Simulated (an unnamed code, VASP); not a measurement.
# Cross-check of TiO2 between VASP and the unnamed code, part 2 of 2

Aim: how closely do two programs agree when they are given the same cell, functional and k mesh? The cell is taken from a series of runs on this material, whose earlier steps may have relaxed, scaled, displaced or heated it; both programs get it as it stands.

VASP 6.6.1 and the unnamed code.

So far. Step 2 (VASP: single point, HSE06): The run ends at a pressure of 2.62 GPa, with forces up to 0.12 eV/Å.

### Step 3. The unnamed code: single point, HSE06

Level of this step: the unnamed code beside VASP: Kohn-Sham DFT, plane waves, HSE06 (unnamed code).

The unnamed code runs on its PAW soft_1 files.

The same cell, functional and mesh now go to the unnamed code, which takes its cutoff from its data sets.

Contents of input.yaml:

```yaml
crystal:
  lattice:
    - [5.39682, 0.0, 0.0]
    - [-2.69841, 4.6737832196, 0.0]
    - [0.0, 0.0, 6.25566]
  atoms:
    - { symbol: Ti, position: [0.4679972484, 0.0, 0.3333333333] }
    - { symbol: Ti, position: [0.0, 0.4679972484, 0.6666666667] }
    - { symbol: Ti, position: [0.5320027516, 0.5320027516, 0.0] }
    - { symbol: O, position: [0.416900845, 0.2713664405, 0.2109703974] }
    - { symbol: O, position: [0.7286335595, 0.1455344045, 0.5443037307] }
    - { symbol: O, position: [0.8544655955, 0.583099155, 0.877637064] }
    - { symbol: O, position: [0.2713664405, 0.416900845, 0.7890296026] }
    - { symbol: O, position: [0.1455344045, 0.7286335595, 0.4556962693] }
    - { symbol: O, position: [0.583099155, 0.8544655955, 0.122362936] }
kpoints:
  mp_grid: { grid: [6, 6, 2] }
  band_path:
    path:
      - [0.0, 0.0, 0.0]
      - [0.5, 0.0, 0.0]
      - [0.33333333, 0.33333333, 0.0]
      - [0.0, 0.0, 0.5]
      - [0.5, 0.0, 0.5]
      - [0.33333333, 0.33333333, 0.5]
    npoints: 1
hamiltonian:
  xc: hse06
  pseudopotentials: { kind: paw, paw: { folder: soft_1 } }
scf:
  occupations: { method: fixed }
  n_extra_bands: 7
output:
  eigenvalues: true
```

The run is started by

```sh
$ dft run input.yaml --threads 3 --pin off --max-ram 92160MiB --backend cuda --events-out ev --progress --plain --runs-dir out --devices 1 --max-vram 13GiB
```

Numbers of over 12 decimals in the logs are rounded to 6 here.

Output:

```text
scf.n_extra_bands = 7 over 36 filled bands (N_el = 72.0): the run solves 43 bands
GPUs: using 1 of 1 available (devices: 1).
Engine: dft, x86_64-unknown-linux-gnu
Pseudopotentials: kind: paw
Pseudopotential: Ti, paw, valence charge 12, recommended cutoff 420 eV (normal), soft_1/Ti.paw
Pseudopotential: O, paw, valence charge 6, recommended cutoff 420 eV (normal), soft_1/O.paw
Functional definition: HSE06
  parameter a = 0.25
  parameter omega = 0.11/bohr
  exchange = pbe_x - a*pbe_x_sr(omega) + a*exact_x_sr(omega)
  correlation = pbe_c
davidson cushion auto → on  (no smearing: the cushion is to keep the highest requested band from converging to the state above it; pin scf.eigensolver.cushion to override)
device memory: the entry about to start is reckoned to put 2.6 GiB on a device that reports 37.9 GiB free (of which the cap on the GPU budget leaves the run 13.0 GiB)
GPU FFT provider: cuFFT
GPU libraries: cuBLAS 13.8.2, cuFFT 12.4.0, cuSOLVER 12.3.4
Crystal: 9 atoms, lattice volume = 157.790 Å³
Basis set: ecut = 420 eV, 3051 PW (Γ)
Bands: 43, of which v1, the nominal top of the filled ones, is band 36 counted from 1 (35 counted from 0)
Symmetry: 6 space group operations
Space group: P3121 (ITA 152), of the structure as read, at distance tolerance 5.4e-5 Å
k-points: 14 of 72 (time reversal used)
Non-local potential: Ti, projectors of the file, l = 0: 3, l = 1: 2, l = 2: 3, l = 3: 1
Non-local potential: O, projectors of the file, l = 0: 2, l = 1: 2, l = 2: 1
PAW form: soft (Blöchl's): semilocal exchange-correlation on the pseudo side does not see the compensation charge
PAW frozen core: Ti, regenerated for the run's functional, and the local potential with it (the file was generated under x = pbe(κ = 0.804, μ = 0.219515), c = pbe(β = 0.066725))
PAW frozen core: O, regenerated for the run's functional, and the local potential with it (the file was generated under x = pbe(κ = 0.804, μ = 0.219515), c = pbe(β = 0.066725))
PAW one-centre angular grid: Ti, 590 points (default); XC on 64 Gauss nodes
PAW one-centre angular grid: O, 110 points (default); XC on 96 Gauss nodes
Initial density: superposition of atomic densities (chi_scale 0.1, normalization cell, long waves kept (reshape's long-wave potential 0.01 eV rms))
Initial wavefunctions: pseudopotential atomic-orbital guess
GPU buffer pool allocated for 72000 grid points (all kernels)
GPU transforms: local potential and band sums: pruned to the plane-wave sphere, on 40×40×45
Functional: x = pbe(κ = 0.804, μ = 0.219515), c = pbe(β = 0.066725), warm-up for x = pbe(κ = 0.804, μ = 0.219515) + 0.25 (exact − pbe) at short range (hse, ω = 0.207870 Å⁻¹), c = pbe(β = 0.066725); HSE06 as pw.x's `hse` composes it (authors' and Libxc's form: `xc: wpbeh`)
SCF iter   1: F=—  HF=-10917.790025 eV  |F-HF|=—  |Δ(HF+E_count)|=         —  Δρ=5.83e-2  dr2=7.26e0  ethr=1.00e-1  ⟨swp⟩=3.7  Hψ=1900  notcnv=0
preconditioner: auto → none  [insulator: Δε(μ)=3.351 eV  Ē_g=9.777 eV  n_scr=28 (ndim 8)  ℏωp=20.5 eV  f_vac=0.101]
iter 2 solved again at ethr=9.96e-4 eV; its pass at ethr=1.01e-2 eV (dr2=7.17e-1 eV) is discarded
SCF iter   2: F=—  HF=-10915.736929 eV  |F-HF|=—  |Δ(HF+E_count)|=    2.05e0  Δρ=3.08e-2  dr2=7.31e-1  ethr=9.96e-4  ⟨swp⟩=2.6  Hψ=3101  notcnv=0
SCF iter   3: F=—  HF=-10915.869790 eV  |F-HF|=—  |Δ(HF+E_count)|=   1.33e-1  Δρ=2.19e-2  dr2=8.54e-1  ethr=9.96e-4  ⟨swp⟩=3.8  Hψ=1683  notcnv=0  defer=2
SCF iter   4: F=—  HF=-10915.753326 eV  |F-HF|=—  |Δ(HF+E_count)|=   1.16e-1  Δρ=1.04e-2  dr2=8.63e-2  ethr=9.96e-4  ⟨swp⟩=3.7  Hψ=1498  notcnv=0
SCF iter   5: F=—  HF=-10915.762482 eV  |F-HF|=—  |Δ(HF+E_count)|=   9.16e-3  Δρ=2.17e-3  dr2=3.61e-3  ethr=1.20e-4  ⟨swp⟩=3.0  Hψ=1516  notcnv=0
SCF iter   6: F=-10915.763906 eV  HF=-10915.763876 eV  |F-HF|=3.05e-5  |Δ(HF+E_count)|=   1.39e-3  Δρ=3.00e-4  dr2=1.12e-4  ethr=5.01e-6  ⟨swp⟩=3.9  Hψ=1601  notcnv=0
SCF 1 stopped early in 6 iterations: F = -10915.763906 eV  dr2 = 1.12e-4
  greatest PAW one-centre occupation: 0.999 electrons in one spin orbital (limit 2), on the Ti atom at site 0 (counted from 0), in its partial waves of l = 0
device memory: the entry about to start is reckoned to put 3.2 GiB (of the 3.3 GiB reckoned in all, the device holds 0.1 GiB already) on a device that reports 33.7 GiB free (of which the cap on the GPU budget leaves the run 13.0 GiB)
GPU FFT provider: cuFFT
GPU libraries: cuBLAS 13.8.2, cuFFT 12.4.0, cuSOLVER 12.3.4
Initial density: handed on by an earlier stage of this run
Initial wavefunctions: those handed on with the density
GPU buffer pool allocated for 72000 grid points (all kernels)
GPU transforms: local potential and band sums: pruned to the plane-wave sphere, on 40×40×45
Functional: x = pbe(κ = 0.804, μ = 0.219515) + 0.25 (exact − pbe) at short range (hse, ω = 0.207870 Å⁻¹), c = pbe(β = 0.066725); HSE06 as pw.x's `hse` composes it (authors' and Libxc's form: `xc: wpbeh`)
Exchange kernel: α = 0.2500, screened, ω = 0.2079 Å⁻¹, Wigner–Seitz truncation, v(0) = 1027.7225 eV·Å³, q-mesh 6×6×2, nearest image of the exchange supercell L = 12.51 Å, pair-density grid 25×25×30, without the augmentation charges, whose exchange is taken in its separable form by FFT convolution over the k-point mesh (sized by the pseudopotential files, 32×32×45 at the most), smooth part of the exact exchange by density-matrix convolution in up to 4.70 GiB of GPU memory as planned if the GPU has room (build and FFT work areas not counted)
Frozen-core exchange: fock
SCF iter   1: F=—  HF=-10913.532084 eV  |F-HF|=—  |Δ(HF+E_count)|=         —  Δρ=2.42e-2  dr2=1.28e0  ethr=1.55e-6  ⟨swp⟩=9.4  Hψ=3689  notcnv=0
preconditioner: auto → none  [insulator: Δε(μ)=6.172 eV  Ē_g=12.832 eV  n_scr=28 (ndim 8)  ℏωp=20.5 eV  f_vac=0.290]
SCF iter   2: F=—  HF=-10913.358639 eV  |F-HF|=—  |Δ(HF+E_count)|=   1.73e-1  Δρ=2.38e-2  dr2=8.45e-1  ethr=1.55e-6  ⟨swp⟩=7.7  Hψ=3362  notcnv=0
SCF iter   3: F=—  HF=-10913.184423 eV  |F-HF|=—  |Δ(HF+E_count)|=   1.74e-1  Δρ=3.68e-3  dr2=1.92e-2  ethr=1.55e-6  ⟨swp⟩=7.1  Hψ=2985  notcnv=0  defer=1
SCF iter   4: F=—  HF=-10913.249364 eV  |F-HF|=—  |Δ(HF+E_count)|=   6.49e-2  Δρ=2.66e-3  dr2=1.52e-2  ethr=1.55e-6  ⟨swp⟩=5.1  Hψ=2502  notcnv=0
SCF iter   5: F=—  HF=-10913.245290 eV  |F-HF|=—  |Δ(HF+E_count)|=   4.07e-3  Δρ=3.31e-4  dr2=1.42e-4  ethr=1.55e-6  ⟨swp⟩=4.9  Hψ=2197  notcnv=0
SCF iter   6: F=—  HF=-10913.246543 eV  |F-HF|=—  |Δ(HF+E_count)|=   1.25e-3  Δρ=2.71e-4  dr2=1.53e-4  ethr=8.38e-8  ⟨swp⟩=5.1  Hψ=2398  notcnv=0
SCF iter   7: F=-10913.246499 eV  HF=-10913.246499 eV  |F-HF|=8.45e-7  |Δ(HF+E_count)|=   4.38e-5  Δρ=2.47e-5  dr2=1.99e-6  ethr=8.38e-8  ⟨swp⟩=4.0  Hψ=1601  notcnv=0
SCF 2 stopped early in 7 iterations: F = -10913.246499 eV  dr2 = 1.99e-6
  greatest PAW one-centre occupation: 0.999 electrons in one spin orbital (limit 2), on the Ti atom at site 2 (counted from 0), in its partial waves of l = 0
hybrid outer 1: dexx = +7.848e-2 eV, tail = 2.11e-4 eV
GPU FFT provider: cuFFT
GPU libraries: cuBLAS 13.8.2, cuFFT 12.4.0, cuSOLVER 12.3.4
GPU buffer pool allocated for 72000 grid points (all kernels)
GPU transforms: local potential and band sums: pruned to the plane-wave sphere, on 40×40×45
Exchange kernel: α = 0.2500, screened, ω = 0.2079 Å⁻¹, Wigner–Seitz truncation, v(0) = 1027.7225 eV·Å³, q-mesh 6×6×2, nearest image of the exchange supercell L = 12.51 Å, pair-density grid 25×25×30, without the augmentation charges, whose exchange is taken in its separable form by FFT convolution over the k-point mesh (sized by the pseudopotential files, 32×32×45 at the most), smooth part of the exact exchange by density-matrix convolution in up to 4.70 GiB of GPU memory as planned if the GPU has room (build and FFT work areas not counted)
Frozen-core exchange: fock
SCF iter   1: F=—  HF=-10913.246098 eV  |F-HF|=—  |Δ(HF+E_count)|=         —  Δρ=1.78e-4  dr2=5.57e-5  ethr=1.46e-6  ⟨swp⟩=4.7  Hψ=1656  notcnv=0
preconditioner: auto → none  [insulator: Δε(μ)=5.397 eV  Ē_g=12.202 eV  n_scr=28 (ndim 8)  ℏωp=20.5 eV  f_vac=0.295]
iter 2 solved again at ethr=4.84e-10 eV; its pass at ethr=7.42e-8 eV (dr2=3.49e-7 eV) is discarded
SCF iter   2: F=—  HF=-10913.246084 eV  |F-HF|=—  |Δ(HF+E_count)|=   1.36e-5  Δρ=2.66e-5  dr2=8.89e-7  ethr=4.84e-10  ⟨swp⟩=4.1  Hψ=3716  notcnv=0
eigensolver tolerance schedule: the retry pair's looser diagonalisation over-reported the residual by 0.11 of it (diagonalisation noise at 0.11 of the residual, at the tolerance the schedule requests for it); recorded, not acted on — ethr = c·dr2/N_el stays at c = 1.0e-1
SCF iter   3: F=—  HF=-10913.246089 eV  |F-HF|=—  |Δ(HF+E_count)|=   4.93e-6  Δρ=2.02e-5  dr2=7.65e-7  ethr=4.37e-10  ⟨swp⟩=6.1  Hψ=2464  notcnv=0
SCF iter   4: F=-10913.246089 eV  HF=-10913.246089 eV  |F-HF|=2.99e-9  |Δ(HF+E_count)|=   2.40e-7  Δρ=2.20e-6  dr2=1.97e-8  ethr=4.37e-10  ⟨swp⟩=4.2  Hψ=1879  notcnv=0
SCF 3 converged in 4 iterations: F = -10913.246089 eV  dr2 = 1.97e-8
hybrid outer 2: dexx = +5.883e-6 eV, tail = 1.18e-7 eV, Δε = 4.97e-3 eV (about 1.30e-4 eV left of the loop's levels)
the search or the solves at the SCF's close seem to have found levels that the self-consistency loop had missed (the run counts 1). By its estimate they hold under 1e-12 electrons; where the run keeps them, the occupations were computed again with them
device memory: the entry about to start is reckoned to put 1.0 GiB on a device that reports 39.2 GiB free (of which the cap on the GPU budget leaves the run 13.0 GiB)
NSCF: frozen V_eff on 6 k-points
hybrid SCF converged: 2 outer / 11 inner (+6 warm-up), last move |dexx| = 5.88e-6 eV, tail = 1.18e-7 eV
Stability not checked: this state was not tested for a lower state beside it, because the functional holds exact exchange (a hybrid, or Hartree-Fock), whose exchange loop this test does not read (fock_operator; see scf.lower_state_search)
Free energy (F): -10913.246090 eV
Frozen-core exchange: fock
Harris-Foulkes:  -10913.246090 eV  (|F-HF|=2.99e-9)
Internal energy: -10913.246090 eV  (E = F + TS)
E sigma→0 (E₀):  -10913.246090 eV
Fermi energy:    0.627137 eV
--- Per-component energies (eV) ---
  E_band       = -1193.583784
  E_kinetic    = 1857.696233
  E_local      = -7746.246673  (includes V_loc(G=0)·N_el)
  E_nonlocal   = 475.449565
  E_hartree    = 3066.440847
  E_xc         = -625.460156
  E_vxc        = -784.235386  (∫ρ·V_xc dr)
  E_exx        = -235.610666  (= α·E_x^exact, valence–valence)
  E_paw        = -4014.397629  (= ΣΔE_a)
  E_vpaw       = -657.911778  (= ΣTr[D̂ρ^β])
  E_aug_tail   = 0.004298  (compensation charges beyond the density's cutoff)
  E_ewald      = -3690.446136
  E_core_change = -0.675773  (= ΣΔE_core)
  E_smearing   = -0.000000  (= −TS)
  E_closure    = -0.000000  (closes the sum)
  Σ components = -10913.246090   (vs F -10913.246090, Δ=1.82e-12)
--- Band table (eV; the first three rows and the last of 14) ---
  k-point 0: bands = [... 32 lower, -0.2798, 0.3439, 0.3439, 0.4011, 6.1060, 6.6525, 6.6525, 7.1493, ... 3 higher]
  k-point 1: bands = [... 32 lower, 0.0460, 0.6009, 0.6202, 0.6202, 6.0184, 6.5311, 6.5311, 6.6466, ... 3 higher]
  k-point 2: bands = [... 32 lower, -0.0541, 0.2365, 0.2450, 0.4267, 6.1971, 6.5826, 6.6525, 7.0504, ... 3 higher]
  k-point 13: bands = [... 32 lower, -0.1572, 0.0677, 0.0677, 0.2805, 6.9599, 7.0094, 7.0094, 7.3235, ... 3 higher]
```

Wall time 42 s (1 × NVIDIA H100 80GB HBM3 (shared by up to 6 runs) with 3 threads of AMD EPYC 7R13 (Zen 3), shared host); peak memory 1.6 GiB.

Reading the cycles: dr2 is the Hartree energy of the density residual (eV), the measure of convergence; HF is the Harris–Foulkes estimate of the energy, which meets the free energy F at convergence.

### Step 4. Comparison

Known differences besides the potentials themselves: exact exchange at q = 0 is treated differently, which shows on coarse meshes; VASP keeps PBE cores, the unnamed code makes them for the functional; fixed occupations in the unnamed code, narrow Gaussian smearing in VASP; the cutoff is 420 eV in the unnamed code and 520 eV in VASP; VASP takes a coarser grid for exact exchange (PRECFOCK = Fast). Total energies have different zeros and are not compared.

The two programs side by side:

```csv
quantity,unnamed code,VASP,difference
gap on the k mesh (eV),5.391,5.352,+0.039
```

A gap on the mesh is an upper bound, since the band edges may lie between its points.

### Step 5. Results

```json
{
  "difference in gap on the k mesh (single point, HSE06)": "0.039 eV"
}
```

The difference in gap on the k mesh is 0.039 eV (single point, HSE06), within the 0.08 eV picked in this series as the mark of a large difference. How closely two codes agree says nothing of how well the functional describes the real material.

[Lines on the potential files, build, host, timing and source positions are cut from VASP's logs without a mark.]

[Logs are printed without paths, hosts, clocks, repeated set-up lines and the standing remarks that a program may print on its own settings, such as how far it seeks lower states.]

[Hosts, paths, dates, database ids (printed as entryN), source tags and the programs' standing remarks are cut or masked in the printed files.]

[VASP runs that did not converge can be left out without a line of their own.]
